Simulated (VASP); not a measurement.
## Sr: single point with PBEsol

Sr:

```xyz
2
Lattice="4.2365 0.0000 0.0000 -2.1182 3.6689 0.0000 0.0000 0.0000 6.8373" Properties=species:S:1:pos:R:3 pbc="T T T"
Sr    0.0000    2.4459    1.7093
Sr    2.1182    1.2230    5.1279
```

This cell differs from its parent crystal: biaxial strain in the a-b plane: +1.0 %.

| Property | Result |
| --- | --- |
| Program | VASP 6.6.1 |
| Task | single point |
| Functional | PBEsol |
| Potentials or basis | VASP PAW PBE potentials, release 64 (Sr_sv) |
| Cutoff | 520 eV |
| k mesh | 12 × 12 × 8 |
| Occupations | gaussian, width 0.1 eV |
| Spin | no spin polarisation |
| Dipole correction | no |
| Further INCAR settings | ALGO = Fast; EDIFF = 1e-06; NBANDS = 17 |

| Item | Value |
| --- | --- |
| Pressure | -0.2 GPa |
| Band gap on the k mesh | zero (bands 10 and 11 overlap by 0.28 eV) |

Stress tensor (GPa, compression positive):
```
-0.27  0.00  0.00
 0.00 -0.27  0.00
 0.00  0.00  0.06
```

Levels at points of the mesh, in eV from the Fermi level:
| k point | band 8 | band 9 | band 10 | band 11 | band 12 | band 13 |
| --- | --- | --- | --- | --- | --- | --- |
| (0.00, 0.00, 0.00) | -18.39 | -3.75 | -1.17 | 0.13 | 2.28 | 2.28 |
| (0.50, 0.00, 0.00) | -18.43 | -1.19 | -0.57 | 0.02 | 0.18 | 1.34 |
| (0.00, 0.00, 0.50) | -18.41 | -2.76 | -2.76 | 1.29 | 1.29 | 2.26 |
| (0.50, 0.00, 0.50) | -18.45 | -0.88 | -0.88 | 0.24 | 0.24 | 1.32 |

It took 95 s on 1 thread of AMD EPYC 9R45 96-Core Processor (Zen 5), on a shared host, peak memory 0.29 GiB.

Caveat: the cell differs from its parent crystal (biaxial strain in the a-b plane: +1.0 %); the PAW data sets were made with another functional, which shifts forces and pressure a little.
